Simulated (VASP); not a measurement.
MgZr (an interface model): single point with PBEsol

The system is MgZr (an interface model).

```
CELL_PARAMETERS angstrom
3.18343 0.00000 0.00000
-1.59172 2.75693 0.00000
0.00000 0.00000 20.53758
ATOMIC_POSITIONS crystal
Zr 0.66667 0.33333 0.02667
Zr 0.33333 0.66667 0.14976
Zr 0.66667 0.33333 0.27449
Zr 0.33333 0.66667 0.39758
Mg 0.66667 0.33333 0.52455
Mg 0.33333 0.66667 0.64986
Mg 0.66667 0.33333 0.77439
Mg 0.33333 0.66667 0.89970
```

* Program: VASP 6.6.1
* Task: single point
* Functional: PBEsol
* Potentials or basis: VASP PAW PBE potentials, release 64 (Zr_sv, Mg)
* Cutoff: 520 eV
* k mesh: 12 × 12 × 2
* Occupations: gaussian, width 0.1 eV
* Spin: no spin polarisation
* Dipole correction: no
* Further INCAR settings: ALGO = Fast; EDIFF = 1e-06; NBANDS = 38

The pressure is -0.3 GPa. The largest force is 0.003 eV/Å and the band gap on the k mesh is none (metal or under the smearing width).

Forces in eV/Å, atoms in the order of the input:
```
Zr   0.000  0.000 -0.003
Zr   0.000  0.000 -0.002
Zr   0.000  0.000  0.002
Zr   0.000  0.000  0.003
Mg   0.000  0.000 -0.003
Mg   0.000  0.000  0.002
Mg   0.000  0.000 -0.002
Mg   0.000  0.000  0.003
```

Stress tensor (GPa, compression positive):
```
-0.50  0.00  0.00
 0.00 -0.50  0.00
 0.00  0.00 -0.05
```

Levels at points of the mesh, in eV from the Fermi level:
| k point | band 26 | band 27 | band 28 | band 29 | band 30 | band 31 |
| --- | --- | --- | --- | --- | --- | --- |
| (0.00, 0.00, 0.00) | 0.40 | 0.59 | 0.84 | 0.84 | 0.87 | 0.87 |
| (0.50, 0.00, 0.00) | -1.28 | -0.91 | -0.33 | -0.17 | 0.40 | 0.88 |
| (0.00, 0.00, 0.50) | 0.41 | 0.46 | 0.84 | 0.84 | 0.87 | 0.87 |
| (0.50, 0.00, 0.50) | -1.08 | -1.03 | -0.76 | 0.10 | 0.47 | 0.88 |

Wall time 9.1 min on 1 thread of Intel(R) Xeon(R) Platinum 8488C (Sapphire Rapids), on a shared host, peak memory 0.42 GiB.

Caveat: the PAW data sets were made with another functional, which shifts forces and pressure a little.
